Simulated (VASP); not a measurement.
# LuAg3 (Fm-3m) in VASP: further runs

LuAg3 is run at these levels: LDA; tasks: single point.

Everything below comes from runs of VASP 6.6.1. Logs are shortened: lines on timing, memory, paths and dates and some standing lists are left out, and cuts for length are marked.

**1. The cell of the first run**

The structure is cubic, space group Fm-3m (No. 225). The conventional cell has a = 6.763 Å, b = 6.763 Å, c = 6.763 Å, α = 90.00°, β = 90.00°, γ = 90.00°. Lu (site symmetry m-3m) has 14 Ag at 2.93 to 3.38 Å within 3.9 Å. Ag (site symmetry -43m) has 10 Ag at 2.93 to 3.38 Å and 4 Lu at 2.93 Å within 3.9 Å. Within 3.9 Å of Ag (site symmetry m-3m) lie 8 Ag at 2.93 Å and 6 Lu at 3.38 Å.

**2. Single point, LDA**

Contents of INCAR:

```
SYSTEM = LuAg3
ALGO = Normal
EDIFF = 1E-6
ENCUT = 520
GGA = CA
ISIF = 2
ISMEAR = -1
LASPH = .TRUE.
LCHARG = .TRUE.
LELF = .TRUE.
LREAL = .FALSE.
LVHAR = .TRUE.
LWAVE = .FALSE.
NBANDS = 37
NELM = 100
PREC = Accurate
SIGMA = 0.1
```

Contents of KPOINTS:

```
k-points
0
G
  6 6 6
  0 0 0
```

Contents of POSCAR:

```
LuAg3
1.0
    0.0000000000      3.3815912300      3.3815912300
    3.3815912300      0.0000000000      3.3815912300
    3.3815912300      3.3815912300      0.0000000000
Lu Ag
1 3
Direct
    0.0000000000      0.0000000000      0.0000000000
    0.2500000007      0.2500000007      0.2500000007
    0.7500000007      0.7500000007      0.7500000007
    0.5000000000      0.5000000000      0.5000000000
```

Potentials or basis: VASP PAW PBE potentials, release 64 (Lu, Ag).

Run with:

```bash
> cat potpaw_PBE.64/Lu/POTCAR potpaw_PBE.64/Ag/POTCAR > POTCAR
> mpirun -np 1 vasp_std > vasp.out
```

OUTCAR:

```text
SYSTEM = LuAg3
   EDIFF = 1E-6
   ENCUT = 520
   GGA = CA
   ISIF = 2
   ISMEAR = -1
   LASPH = .TRUE.
   LREAL = .FALSE.
   NELM = 100
   PREC = Accurate

 ion  position               nearest neighbor table
   1  0.000  0.000  0.000-   3 2.93   2 2.93   2 2.93   2 2.93   3 2.93   3 2.93   3 2.93   2 2.93
                             4 3.38   4 3.38   4 3.38   4 3.38   4 3.38   4 3.38
   2  0.250  0.250  0.250-   4 2.93   1 2.93   1 2.93   1 2.93   4 2.93   4 2.93   4 2.93   1 2.93
                             3 3.38   3 3.38   3 3.38   3 3.38   3 3.38   3 3.38
   3  0.750  0.750  0.750-   1 2.93   4 2.93   4 2.93   4 2.93   1 2.93   1 2.93   1 2.93   4 2.93
                             2 3.38   2 3.38   2 3.38   2 3.38   2 3.38   2 3.38
   4  0.500  0.500  0.500-   2 2.93   3 2.93   3 2.93   3 2.93   2 2.93   2 2.93   2 2.93   3 2.93
                             1 3.38   1 3.38   1 3.38   1 3.38   1 3.38   1 3.38

  LATTYP: Found a face centered cubic cell.
 ALAT       =     6.7631824600

  Lattice vectors:

 A1 = (   0.0000000000,   3.3815912300,   3.3815912300)
 A2 = (   3.3815912300,   0.0000000000,   3.3815912300)
 A3 = (   3.3815912300,   3.3815912300,   0.0000000000)

Analysis of symmetry for initial positions (statically):
=====================================================================
 Subroutine PRICEL returns:
 Original cell was already a primitive cell.

 Routine SETGRP: Setting up the symmetry group for a
 face centered cubic supercell.

 Subroutine GETGRP returns: Found 48 space group operations
 (whereof 48 operations were pure point group operations)
 out of a pool of 48 trial point group operations.

The static configuration has the point symmetry O_h .

Analysis of symmetry for dynamics (positions and initial velocities):
=====================================================================
 Subroutine PRICEL returns:
 Original cell was already a primitive cell.

 Routine SETGRP: Setting up the symmetry group for a
 face centered cubic supercell.

 Subroutine GETGRP returns: Found 48 space group operations
 (whereof 48 operations were pure point group operations)
 out of a pool of 48 trial point group operations.

The dynamic configuration has the point symmetry O_h .

 Subroutine INISYM returns: Found 48 space group operations
 (whereof 48 operations are pure point group operations),
 and found     1 'primitive' translations

----------------------------------------------------------------------------------------

[... 86 lines left out ...]
   NELM   =    100;   NELMIN=  2; NELMDL= -5     # of ELM steps
   EDIFF  = 0.1E-05   stopping-criterion for ELM
   LREAL  =      F    real-space projection
   EDIFFG = 0.1E-04   stopping-criterion for IOM
   NSW    =      0    number of steps for IOM
   IBRION =     -1    ionic relax: 0-MD 1-quasi-New 2-CG
   NFREE  =      0    steps in history (QN), initial steepest desc. (CG)
   ISIF   =      2    stress and relaxation
   ISYM   =      2    0-nonsym 1-usesym 2-fastsym
   POTIM  = 0.5000    time-step for ionic-motion
   TEBEG  =    0.0;   TEEND  =   0.0 temperature during run
   PSTRESS=    0.0 pullay stress
   NELECT =      58.0000    total number of electrons
   NUPDOWN=      -1.0000    fix difference up-down
   EMIN   =  10.00;   EMAX   =-10.00  energy-range for DOS
   EFERMI =   0.00;   METHOD = LEGACY
   ISMEAR =    -1;   SIGMA  =   0.10  broadening in eV -4-tet -1-fermi 0-gaus
   EFERMI_NEDOS =   21; number of points for ismear=-14 and -15
   IALGO  =     38    algorithm
   IMIX   =      4    mixing-type and parameters
     AMIX     =   0.40;   BMIX     =  1.00
     AMIX_MAG =   1.60;   BMIX_MAG =  1.00
  volume/ion in A,a.u.               =      19.33       130.48
  Fermi-wavevector in a.u.,A,eV,Ry     =   1.487372  2.810726 30.099852  2.212277
  Thomas-Fermi vector in A             =   2.600541
   LORBIT       =      0    0 simple, 1 ext, 2 COOP (PROOUT), +10 PAW based schemes
   GGA     = CA    functional components
   LHFCALC =     F    Hartree Fock is set to
   AEXX    =    0.0000 exact exchange contribution
   IVDW    =     0    specifies the selected vdW correction
   LEPSILON=     F    determine dielectric tensor
   LRPA    =     F    only Hartree local field effects (RPA)
 non-spin polarized calculation
  energy-cutoff  :      520.00
  volume of cell :       77.34
 maximum number of plane-waves:      2100
   NGX = 17   NGY = 17   NGZ = 17

 number of electron      57.9999986 magnetization

 Free energy of the ion-electron system (eV)
  ---------------------------------------------------
  ext. energy  EPLUGINS =         0.00000000
  ---------------------------------------------------
  free energy    TOTEN  =       -17.43821211 eV

  energy without entropy =      -17.37005096  energy(sigma->0) =      -17.40413153

 E-fermi :   6.4184     XC(G=0): -12.2370

 val. band max:        6.3970972478   @ k =   0.3333   0.3333   0.0000
 cond. band min:       6.4331495772   @ k =   0.5000   0.5000   0.0000
 fundamental gap:      0.0360523294
 Fermi energy:         6.4184162701

 k-point     1 :       0.0000    0.0000    0.0000
  band No.  band energies     occupation
      1     -49.8816      2.00000
      2     -20.7549      2.00000
      3     -20.7549      2.00000
      4     -20.7549      2.00000
      5      -1.1969      2.00000
      6       0.2666      2.00000
[... 629 lines left out ...]
     36      13.0872      0.00000
     37      14.9456      0.00000

------------------------ aborting loop because EDIFF is reached ----------------------------------------

  FORCE on cell =-STRESS in cart. coord.  units (eV):
  Direction    XX          YY          ZZ          XY          YZ          ZX
  --------------------------------------------------------------------------------------
  -------------------------------------------------------------------------------------
  Total       -2.8881776     -2.8881776     -2.8881776      0.0000000      0.0000000     -0.0000000
  in kB      -59.8330518    -59.8330518    -59.8330518      0.0000000      0.0000000     -0.0000000
  external PRESSURE =     -59.8330518 kB  Pullay stress =       0.0000000 kB

 VOLUME and BASIS-vectors are now :
 -----------------------------------------------------------------------------
  energy-cutoff  :      520.00
  volume of cell :       77.34
      direct lattice vectors                 reciprocal lattice vectors
     0.000000000  3.381591230  3.381591230    -0.147859385  0.147859385  0.147859385
     3.381591230  0.000000000  3.381591230     0.147859385 -0.147859385  0.147859385
     3.381591230  3.381591230  0.000000000     0.147859385  0.147859385 -0.147859385

 POSITION                                       TOTAL-FORCE (eV/Angst)
 -----------------------------------------------------------------------------------
      0.00000      0.00000      0.00000        -0.000000      0.000000      0.000000
      1.69080      1.69080      1.69080         0.000000      0.000000      0.000000
      5.07239      5.07239      5.07239        -0.000000     -0.000000     -0.000000
      3.38159      3.38159      3.38159        -0.000000     -0.000000      0.000000
 -----------------------------------------------------------------------------------
    total drift:                               -0.000002     -0.000002     -0.000002

  FREE ENERGIE OF THE ION-ELECTRON SYSTEM (eV)
  ---------------------------------------------------
  free  energy   TOTEN  =       -17.4382121124 eV

  energy  without entropy=      -17.3700509565  energy(sigma->0) =      -17.40413153
```

OSZICAR:

```text
N       E                     dE             d eps       ncg     rms          rms(c)
DAV:   1     0.406175282611E+03    0.40618E+03   -0.26111E+04  1728   0.465E+03
DAV:   2     0.246387414793E+02   -0.38154E+03   -0.36096E+03  1394   0.717E+02
DAV:   3    -0.176590279810E+02   -0.42298E+02   -0.41013E+02  1272   0.133E+02
DAV:   4    -0.196687623035E+02   -0.20097E+01   -0.19950E+01  1530   0.306E+01
DAV:   5    -0.197439539604E+02   -0.75192E-01   -0.75141E-01  1573   0.468E+00    0.113E+01
DAV:   6    -0.175949113699E+02    0.21490E+01   -0.10744E+01  1661   0.479E+01    0.592E+00
DAV:   7    -0.174739024172E+02    0.12101E+00   -0.60751E-01  1765   0.341E+01    0.302E+00
DAV:   8    -0.174411198444E+02    0.32783E-01   -0.18014E-01  1951   0.130E+01    0.457E-01
DAV:   9    -0.174376261119E+02    0.34937E-02   -0.44743E-02  1819   0.903E+00    0.227E-01
DAV:  10    -0.174381994328E+02   -0.57332E-03   -0.69219E-03  1417   0.553E-01    0.746E-02
DAV:  11    -0.174382162103E+02   -0.16778E-04   -0.22501E-04  1638   0.125E-01    0.205E-02
DAV:  12    -0.174382137227E+02    0.24876E-05   -0.17619E-05  1590   0.387E-02    0.110E-02
DAV:  13    -0.174382121800E+02    0.15427E-05   -0.63130E-06  1697   0.877E-02    0.390E-03
DAV:  14    -0.174382121124E+02    0.67606E-07   -0.14606E-06   858   0.330E-02
   1 F= -.17438212E+02 E0= -.17404132E+02  d E =-.681612E-01
```

stdout:

```text
POSCAR found type information on POSCAR LuAg
 POSCAR found :  2 types and       4 ions
 scaLAPACK will be used
 -----------------------------------------------------------------------------
|                                                                             |
|                                                                             |
|     You enforced a specific xc type in the INCAR file but a different       |
|     I HOPE YOU KNOW WHAT YOU ARE DOING!                                     |
|                                                                             |
 -----------------------------------------------------------------------------

 LDA part: xc-table for (Slater(with rela. corr.)+CA(PZ))
 , standard interpolation
 POSCAR, INCAR and KPOINTS ok, starting setup
 FFT: planning ... GRIDC
 FFT: planning ... GRID_SOFT
 FFT: planning ... GRID
 WAVECAR not read
 entering main loop
```

It took 75 s on 1 thread of AMD EPYC 7R13, shared host; peak memory 0.17 GiB.

Results:

```
Free energy            : -17.4382 eV
Pressure               : -6.0 GPa
Band gap on the k mesh : zero (bands 29 and 30 overlap by 2.10 eV)
```

Caveat: the cell stands under tension; the PAW data sets were made with another functional, which shifts forces and pressure a little; spin-orbit coupling is left out, which moves the levels of the heavy elements.

[end of part 1 of 2]

The gap in the log of VASP goes by the Fermi energy; the results here count the filled bands.